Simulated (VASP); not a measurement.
# LiCd (I4_1/amd) in VASP: notebook

The runs below take LiCd through single point, with r2SCAN.

All numbers are computed with VASP 6.6.1; they aren't measurements. Logs are shortened: lines on timing, memory, paths and dates and some standing lists are left out, and cuts for length are marked.

**1. The cell of the first run**

Symmetry: I4_1/amd, No. 141, tetragonal system. Conventional cell: a = 4.717 Å, b = 4.717 Å, c = 6.271 Å, α = 90.00°, β = 90.00°, γ = 90.00°. Li (site symmetry -4m2) has 4 Li at 2.83 Å and 10 Cd at 2.83 to 3.34 Å within 3.7 Å. Cd (site symmetry -4m2) has 10 Li at 2.83 to 3.34 Å and 4 Cd at 2.83 Å within 3.7 Å.

**2. Single point, r2SCAN (strain -0.0600 x Voigt [0, 1, 0, 0, 0, 0])**

File POSCAR:

```
LiCd
1.0
    0.0000000000      3.1356023540      3.3357471851
    3.3357471851      0.0000000000      3.3357471851
    3.3357471851      3.1356023540      0.0000000000
Li Cd
2 2
Direct
    0.2500000000      0.2500000000      0.2500000000
    0.0000000000      0.0000000000      0.0000000000
    0.7500000000      0.7500000000      0.7500000000
    0.5000000000      0.5000000000      0.5000000000
```

File INCAR.step1:

```
PREC = Accurate
ENCUT = 520
ISMEAR = 0
SIGMA = 0.15
LREAL = False
LASPH = True
NELM = 60
NBANDS = 23
GGA = PE
ALGO = Normal
EDIFF = 1E-4
LWAVE = True
LCHARG = False
```

File INCAR.step2:

```
PREC = Accurate
ENCUT = 520
EDIFF = 1E-7
ISMEAR = 0
SIGMA = 0.15
LREAL = False
LASPH = True
NELM = 60
ALGO = Normal
ISIF = 2
LWAVE = False
LCHARG = False
METAGGA = R2SCAN
LMIXTAU = True
NBANDS = 23
ISTART = 1
```

File KPOINTS:

```
Automatic mesh
0
Gamma
  12 12 12
```

Potentials or basis: VASP PAW PBE potentials, release 64 (Li_sv, Cd).

Launch:

```sh
$ cat potpaw_PBE.64/Li_sv/POTCAR potpaw_PBE.64/Cd/POTCAR > POTCAR
$ cp INCAR.step1 INCAR
$ mpirun -np 1 vasp_std > vasp.out
$ cp INCAR.step2 INCAR
$ mpirun -np 1 vasp_std > vasp.out
```

OUTCAR:

```text
PREC = Accurate
   ENCUT = 520
   EDIFF = 1E-7
   ISMEAR = 0
   LREAL = False
   LASPH = True
   NELM = 60
   ISIF = 2
   METAGGA = R2SCAN
   ISTART = 1

 ion  position               nearest neighbor table
   1  0.250  0.250  0.250-   4 2.83   4 2.83   4 2.83   4 2.83   3 3.14   3 3.14
   2  0.000  0.000  0.000-   3 2.83   3 2.83   3 2.83   3 2.83   4 3.14   4 3.14
   3  0.750  0.750  0.750-   4 2.83   4 2.83   4 2.83   2 2.83   4 2.83   2 2.83   2 2.83   2 2.83
                             1 3.14   1 3.14
   4  0.500  0.500  0.500-   1 2.83   1 2.83   1 2.83   1 2.83   3 2.83   3 2.83   3 2.83   3 2.83
                             2 3.14   2 3.14

  LATTYP: Found a body centered tetragonal cell.
 ALAT       =     4.7174589098
 C/A-ratio  =     1.3293607486

  Lattice vectors:

 A1 = (   0.0000000000,  -3.1356023540,   3.3357471851)
 A2 = (   0.0000000000,  -3.1356023540,  -3.3357471851)
 A3 = (   3.3357471851,   3.1356023540,   0.0000000000)

Analysis of symmetry for initial positions (statically):
=====================================================================
 Subroutine PRICEL returns:
 Original cell was already a primitive cell.

 Routine SETGRP: Setting up the symmetry group for a
 body centered tetragonal supercell.

 Subroutine GETGRP returns: Found 16 space group operations
 (whereof  8 operations were pure point group operations)
 out of a pool of 16 trial point group operations.

The static configuration has the point symmetry D_2d.
 The point group associated with its full space group is D_4h.

Analysis of symmetry for dynamics (positions and initial velocities):
=====================================================================
 Subroutine PRICEL returns:
 Original cell was already a primitive cell.

 Routine SETGRP: Setting up the symmetry group for a
 body centered tetragonal supercell.

 Subroutine GETGRP returns: Found 16 space group operations
 (whereof  8 operations were pure point group operations)
 out of a pool of 16 trial point group operations.

The dynamic configuration has the point symmetry D_2d.
 The point group associated with its full space group is D_4h.

 Subroutine INISYM returns: Found 16 space group operations
 (whereof  8 operations are pure point group operations),
 and found     1 'primitive' translations

----------------------------------------------------------------------------------------
[... 96 lines left out ...]
   NELM   =     60;   NELMIN=  2; NELMDL=  0     # of ELM steps
   EDIFF  = 0.1E-06   stopping-criterion for ELM
   LREAL  =      F    real-space projection
   EDIFFG = 0.1E-05   stopping-criterion for IOM
   NSW    =      0    number of steps for IOM
   IBRION =     -1    ionic relax: 0-MD 1-quasi-New 2-CG
   NFREE  =      0    steps in history (QN), initial steepest desc. (CG)
   ISIF   =      2    stress and relaxation
   ISYM   =      2    0-nonsym 1-usesym 2-fastsym
   POTIM  = 0.5000    time-step for ionic-motion
   TEBEG  =    0.0;   TEEND  =   0.0 temperature during run
   PSTRESS=    0.0 pullay stress
   NELECT =      30.0000    total number of electrons
   NUPDOWN=      -1.0000    fix difference up-down
   EMIN   =  10.00;   EMAX   =-10.00  energy-range for DOS
   EFERMI =   0.00;   METHOD = LEGACY
   ISMEAR =     0;   SIGMA  =   0.15  broadening in eV -4-tet -1-fermi 0-gaus
   EFERMI_NEDOS =   21; number of points for ismear=-14 and -15
   IALGO  =     38    algorithm
   IMIX   =      4    mixing-type and parameters
     AMIX     =   0.40;   BMIX     =  1.00
     AMIX_MAG =   1.60;   BMIX_MAG =  1.00
  volume/ion in A,a.u.               =      17.45       117.73
  Fermi-wavevector in a.u.,A,eV,Ry     =   1.235576  2.334900 20.771312  1.526648
  Thomas-Fermi vector in A             =   2.370220
   LORBIT       =      0    0 simple, 1 ext, 2 COOP (PROOUT), +10 PAW based schemes
   METAGGA = R2SCAN    functional components
   LHFCALC =     F    Hartree Fock is set to
   AEXX    =    0.0000 exact exchange contribution
   IVDW    =     0    specifies the selected vdW correction
   LEPSILON=     F    determine dielectric tensor
   LRPA    =     F    only Hartree local field effects (RPA)
 non-spin polarized calculation
 Gauss-broadening in eV      SIGMA  =   0.15
  energy-cutoff  :      520.00
  volume of cell :       69.78
 maximum number of plane-waves:      1904
 NGX is ok and might be reduce to    36
   NGX = 17   NGY = 17   NGZ = 17

 number of electron      30.0000009 magnetization

 Free energy of the ion-electron system (eV)
  ---------------------------------------------------
  ext. energy  EPLUGINS =         0.00000000
  ---------------------------------------------------
  free energy    TOTEN  =       -46.02675680 eV

  energy without entropy =      -46.01040111  energy(sigma->0) =      -46.01857895

 E-fermi :   2.3835     XC(G=0): -10.6324

 val. band max:        2.3644225309   @ k =   0.5000   0.2500  -0.0000
 cond. band min:       2.3846000670   @ k =  -0.4167   0.0000   0.1667
 fundamental gap:      0.0201775361
 Fermi energy:         2.3834675045

 k-point     1 :       0.0000    0.0000    0.0000
  band No.  band energies     occupation
      1     -45.6375      2.00000
      2     -45.6090      2.00000
      3      -7.2320      2.00000
      4      -7.1926      2.00000
      5      -7.1701      2.00000
      6      -7.1701      2.00000
[... 613 lines left out ...]
     22      11.2550      0.00000
     23      12.7879      0.00000

 [... further k-points ...]

------------------------ aborting loop because EDIFF is reached ----------------------------------------

  FORCE on cell =-STRESS in cart. coord.  units (eV):
  Direction    XX          YY          ZZ          XY          YZ          ZX
  --------------------------------------------------------------------------------------
  -------------------------------------------------------------------------------------
  Total        1.0778650      1.6460301      1.0778650      0.0000000      0.0000000      0.0000000
  in kB       24.7478649     37.7929794     24.7478649      0.0000000      0.0000000      0.0000000
  external PRESSURE =      29.0962364 kB  Pullay stress =       0.0000000 kB

 VOLUME and BASIS-vectors are now :
 -----------------------------------------------------------------------------
  energy-cutoff  :      520.00
  volume of cell :       69.78
      direct lattice vectors                 reciprocal lattice vectors
     0.000000000  3.135602354  3.335747185    -0.149891455  0.159458995  0.149891455
     3.335747185  0.000000000  3.335747185     0.149891455 -0.159458995  0.149891455
     3.335747185  3.135602354  0.000000000     0.149891455  0.159458995 -0.149891455

 POSITION                                       TOTAL-FORCE (eV/Angst)
 -----------------------------------------------------------------------------------
      1.66787      1.56780      1.66787        -0.000000     -0.000000     -0.000000
      0.00000      0.00000      0.00000         0.000000     -0.000000      0.000000
      5.00362      4.70340      5.00362        -0.000000     -0.000000     -0.000000
      3.33575      3.13560      3.33575         0.000000      0.000000      0.000000
 -----------------------------------------------------------------------------------
    total drift:                                0.000000      0.000000      0.000000

  FREE ENERGIE OF THE ION-ELECTRON SYSTEM (eV)
  ---------------------------------------------------
  free  energy   TOTEN  =       -46.0267568003 eV

  energy  without entropy=      -46.0104011078  energy(sigma->0) =      -46.01857895
```

Run time: 16 min. Hardware: 1 thread of AMD EPYC 9R45 (Zen 5), shared host; peak memory 0.34 GiB.

Results:

| Item | Value |
| --- | --- |
| Free energy | -46.0268 eV |
| Band gap on the k mesh | zero (bands 15 and 16 overlap by 5.10 eV) |

Caveat: the cell differs from its parent crystal (strain -0.0600 x Voigt [0, 1, 0, 0, 0, 0]); the cutoff is under 1.25 times the usual one of these potentials, so pressure, stress and relaxed cells hold a basis-set (Pulay) error; the PAW data sets were made with another functional, which shifts forces and pressure a little.

**3. Single point, r2SCAN (strain -0.0450 x Voigt [0, 1, 0, 0, 0, 0])**

POSCAR, as its differences from that of step 2:

```diff
@@ -2,5 +2,5 @@
 1.0
-    0.0000000000      3.1356023540      3.3357471851
+    0.0000000000      3.1856385618      3.3357471851
     3.3357471851      0.0000000000      3.3357471851
-    3.3357471851      3.1356023540      0.0000000000
+    3.3357471851      3.1856385618      0.0000000000
 Li Cd
```

File INCAR.step1:

```
SYSTEM = LiCd
PREC     = Accurate       ! precision mode
ENCUT    = 520            ! plane-wave cutoff, eV
ISMEAR   = 0              ! smearing method
SIGMA    = 0.15           ! smearing width, eV
LREAL    = .False.        ! projectors in reciprocal space
LASPH    = .True.         ! aspherical terms in the spheres
NELM     = 60             ! most SCF steps
NBANDS   = 23             ! bands
GGA      = PE             ! functional
ALGO     = Normal         ! electronic algorithm
EDIFF    = 1E-4           ! SCF threshold, eV
LWAVE    = .True.         ! write WAVECAR
LCHARG   = .False.        ! write CHGCAR
```

File INCAR.step2:

```
SYSTEM = LiCd
PREC     = Accurate       ! precision mode
ENCUT    = 520            ! plane-wave cutoff, eV
EDIFF    = 1E-6           ! SCF threshold, eV
ISMEAR   = 0              ! smearing method
SIGMA    = 0.15           ! smearing width, eV
LREAL    = .False.        ! projectors in reciprocal space
LASPH    = .True.         ! aspherical terms in the spheres
NELM     = 60             ! most SCF steps
ALGO     = Normal         ! electronic algorithm
ISIF     = 2              ! what is computed and relaxed
LWAVE    = .False.        ! write WAVECAR
LCHARG   = .True.         ! write CHGCAR
METAGGA  = R2SCAN         ! meta-GGA
LMIXTAU  = .True.       
LELF     = .True.         ! ELF
LVHAR    = .True.       
NBANDS   = 23             ! bands
ISTART   = 1
```

File KPOINTS:

```
regular mesh
0
Gamma
  12 12 12
  0 0 0
```

Potentials or basis: VASP PAW PBE potentials, release 64 (Li_sv, Cd).

Launch:

```sh
$ cat potpaw_PBE.64/Li_sv/POTCAR potpaw_PBE.64/Cd/POTCAR > POTCAR
$ cp INCAR.step1 INCAR
$ mpirun -np 1 vasp_std > vasp.out
$ cp INCAR.step2 INCAR
$ mpirun -np 1 vasp_std > vasp.out
```

It took 16 min on 1 thread of AMD EPYC 9R45 (Zen 5), shared host; peak memory 0.34 GiB.

The run converged. Its results:

```yaml
Free_energy: -46.0495 eV
Band_gap_on_the_k_mesh: zero (bands 15 and 16 overlap by 5.08 eV)
```

Levels at points of the mesh, in eV from the Fermi level:
```csv
k point,band 12,band 13,band 14,band 15,band 16,band 17,band 18,band 19
"(0.00, 0.00, 0.00)",-8.52,-7.71,3.48,3.48,3.67,3.67,3.72,3.72
"(0.50, 0.00, 0.00)",-8.53,-5.49,-3.85,1.55,1.91,3.08,3.23,4.16
"(0.50, 0.50, 0.00)",-8.49,-4.15,-4.15,-0.96,-0.96,2.98,2.98,9.77
"(0.50, 0.00, 0.50)",-8.54,-3.87,-3.87,-1.23,-1.23,2.59,2.59,10.09
```

Caveat: the cell differs from its parent crystal (strain -0.0450 x Voigt [0, 1, 0, 0, 0, 0]); the cutoff is under 1.25 times the usual one of these potentials, so pressure, stress and relaxed cells hold a basis-set (Pulay) error; the PAW data sets were made with another functional, which shifts forces and pressure a little.

**4. Single point, r2SCAN (strain -0.0300 x Voigt [0, 1, 0, 0, 0, 0])**

POSCAR, as its differences from that of step 3:

```diff
@@ -2,5 +2,5 @@
 1.0
-    0.0000000000      3.1856385618      3.3357471851
+    0.0000000000      3.2356747695      3.3357471851
     3.3357471851      0.0000000000      3.3357471851
-    3.3357471851      3.1856385618      0.0000000000
+    3.3357471851      3.2356747695      0.0000000000
 Li Cd
```

INCAR.step1, as its differences from that of step 3:

```diff
@@ -7,3 +7,3 @@
 LASPH    = .True.         ! aspherical terms in the spheres
-NELM     = 60             ! most SCF steps
+NELM     = 100            ! most SCF steps
 NBANDS   = 23             ! bands
```

File INCAR.step2:

```
SYSTEM = LiCd
PREC     = Accurate       ! precision mode
ENCUT    = 520            ! plane-wave cutoff, eV
EDIFF    = 1E-7           ! SCF threshold, eV
ISMEAR   = 0              ! smearing method
SIGMA    = 0.15           ! smearing width, eV
LREAL    = .False.        ! projectors in reciprocal space
LASPH    = .True.         ! aspherical terms in the spheres
NELM     = 100            ! most SCF steps
ALGO     = Normal         ! electronic algorithm
ISIF     = 2              ! what is computed and relaxed
LWAVE    = .False.        ! write WAVECAR
LCHARG   = .False.        ! write CHGCAR
METAGGA  = R2SCAN         ! meta-GGA
LMIXTAU  = .True.       
NBANDS   = 23             ! bands
ISTART   = 1
```

KPOINTS is that of step 3.

Launch:

```sh
$ cat potpaw_PBE.64/Li_sv/POTCAR potpaw_PBE.64/Cd/POTCAR > POTCAR
$ cp INCAR.step1 INCAR
$ mpirun -np 1 vasp_std > vasp.out
$ cp INCAR.step2 INCAR
$ mpirun -np 1 vasp_std > vasp.out
```

Wall time 28 min (1 thread of Oxide Virtual Turin-like, shared host); peak memory 0.34 GiB.

It converged, with:

```
Free energy            : -46.0642 eV
Band gap on the k mesh : zero (bands 15 and 16 overlap by 5.07 eV)
```

Levels at points of the mesh, in eV from the Fermi level:
| k point | band 12 | band 13 | band 14 | band 15 | band 16 | band 17 | band 18 | band 19 |
| --- | --- | --- | --- | --- | --- | --- | --- | --- |
| (0.00, 0.00, 0.00) | -8.52 | -7.64 | 3.48 | 3.49 | 3.60 | 3.60 | 3.65 | 3.65 |
| (0.50, 0.00, 0.00) | -8.53 | -5.46 | -3.81 | 1.60 | 1.83 | 3.11 | 3.23 | 3.95 |
| (0.50, 0.50, 0.00) | -8.49 | -4.09 | -4.09 | -0.97 | -0.97 | 2.87 | 2.87 | 9.84 |
| (0.50, 0.00, 0.50) | -8.52 | -3.91 | -3.91 | -1.15 | -1.15 | 2.61 | 2.61 | 10.03 |

Caveat: the cell differs from its parent crystal (strain -0.0300 x Voigt [0, 1, 0, 0, 0, 0]); the cutoff is under 1.25 times the usual one of these potentials, so pressure, stress and relaxed cells hold a basis-set (Pulay) error; the PAW data sets were made with another functional, which shifts forces and pressure a little.

**5. Overview**

| cell | gap on the mesh (eV) |
| --- | --- |
| a = 4.578, b = 4.717 Å, angles 59.0, 62.0, 59.0°, 4 atoms | none |
| a = 4.613, b = 4.717 Å, angles 59.2, 61.5, 59.2°, 4 atoms | none |
| a = 4.647, b = 4.717 Å, angles 59.5, 61.0, 59.5°, 4 atoms | none |

Alike in all rows: task single point; level r2SCAN; potentials or basis VASP PAW PBE potentials, release 64 (Li_sv, Cd); no spin polarisation; k mesh 12 × 12 × 12; cutoff (eV) 520; smearing gaussian 0.15 eV.

Caveats: the cutoff is under 1.25 times the usual one of these potentials, so pressure, stress and relaxed cells hold a basis-set (Pulay) error; the PAW data sets were made with another functional, which shifts forces and pressure a little.

Absolute energies hang on the potentials; compare differences alone.
